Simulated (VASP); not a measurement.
Ti2CS, 8 atoms in the cell. It takes space group P6_3/mmc (No. 194, hexagonal). The conventional cell has a = 3.210 Å, b = 3.210 Å, c = 11.200 Å, α = 90.00°, β = 90.00°, γ = 120.00°. Ti (site symmetry 3m) is surrounded by 3 C at 2.16 Å. C (site symmetry -3m) is surrounded by 6 Ti at 2.16 Å. S (site symmetry -6m2) is surrounded by 6 Ti at 2.51 Å. 

```yaml
Program: VASP 6.6.1
Task: relaxation of cell and atoms
Functional: PBE
Potentials_or_basis: VASP PAW PBE potentials, release 64 (Ti_sv, C, S)
Cutoff: 600 eV
k_mesh: 15 × 15 × 4
Occupations: methfessel-paxton, width 0.1 eV
Spin: no spin polarisation
Further_INCAR_settings: ALGO = Normal; EDIFF = 1e-06; IBRION = 2; EDIFFG = -0.01; NSW = 90; ISIF = 3
```

Potentials or basis: VASP PAW PBE potentials, release 64 (Ti_sv, C, S).

Command:

```console
$ cat potpaw_PBE.64/Ti_sv/POTCAR potpaw_PBE.64/C/POTCAR potpaw_PBE.64/S/POTCAR > POTCAR
$ mpirun -np 2 vasp_std > vasp.out
```

Hardware: 2 MPI ranks on Intel(R) Xeon(R) Platinum 8259CL CPU @ 2.50GHz (Skylake/Cascade Lake), with other jobs on the host.

Task: Estimate the wall time of this run.

Result: It took 15 min on 2 MPI ranks on Intel(R) Xeon(R) Platinum 8259CL CPU @ 2.50GHz (Skylake/Cascade Lake) (shared host), peak memory 0.48 GiB a rank. Counts: scf iterations 46, k points 81, ion steps 5.
